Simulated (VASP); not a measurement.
Wanted: the native input for a VASP 6.6.1 run.

| Quantity | Value |
| --- | --- |
| Task | single point |
| Functional | PBE |
| Potentials or basis | VASP PAW PBE potentials, release 64 (Pd, Hg) |
| Cutoff | 520 eV |
| k mesh | 7 × 7 × 1 |
| Occupations | fermi-dirac, width 0.05 eV |
| Spin | no spin polarisation |
| Dipole correction | yes |
| Further INCAR settings | ALGO = Normal; EDIFF = 1e-07; NBANDS = 75 |

The structure of HgPd3 lies in POSCAR:

```
HgPd3
1.0
    4.0157819200      0.0000000000      0.0000000000
    0.0000000000      4.0157819200      0.0000000000
    0.0000000000      0.0000000000     25.0716861750
Pd Hg
9 3
Direct
    0.5000000000      0.0000000000      0.2991422255
    0.0000000000      0.5000000000      0.2991422255
    0.0000000000      0.0000000000      0.3794853353
    0.0000000000      0.5000000000      0.4598284451
    0.5000000000      0.0000000000      0.4598284451
    0.5000000000      0.5000000000      0.5401715549
    0.5000000000      0.0000000000      0.6205146647
    0.0000000000      0.5000000000      0.6205146647
    0.0000000000      0.0000000000      0.7008577745
    0.5000000000      0.5000000000      0.3794853353
    0.0000000000      0.0000000000      0.5401715549
    0.5000000000      0.5000000000      0.7008577745
```

The cell isn't the ideal one: the (0 0 1) slab of HgPd3, cut from the database cell, not relaxed.

The input as run:

INCAR

```
ALGO     = Normal         # electronic algorithm
DIPOL    = 0.5 0.5 0.500
EDIFF    = 1E-7           # SCF threshold, eV
ENCUT    = 520            # plane-wave cutoff, eV
GGA      = PE             # functional
IDIPOL   = 3            
ISIF     = 2              # what is computed and relaxed
ISMEAR   = -1             # smearing method
LASPH    = T              # aspherical terms in the spheres
LCHARG   = F              # write CHGCAR
LDIPOL   = T            
LREAL    = F              # projectors in reciprocal space
LWAVE    = F              # write WAVECAR
NBANDS   = 75             # bands
NELM     = 80             # most SCF steps
PREC     = Accurate       # precision mode
SIGMA    = 0.05           # smearing width, eV
```

KPOINTS

```
k-points
0
Gamma
  7 7 1
```

Potentials or basis: VASP PAW PBE potentials, release 64 (Pd, Hg).

Run with:

```console
$ cat potpaw_PBE.64/Pd/POTCAR potpaw_PBE.64/Hg/POTCAR > POTCAR
$ mpirun -np 1 vasp_std > vasp.out
```

Results of the run:

```yaml
Largest_force: 0.557 eV/Å
Band_gap_on_the_k_mesh: none (metal or under the smearing width)
```

Run time: 8.4 min on 1 thread of Intel(R) Xeon(R) 6975P-C (Granite Rapids), on a shared host, peak memory 0.54 GiB.
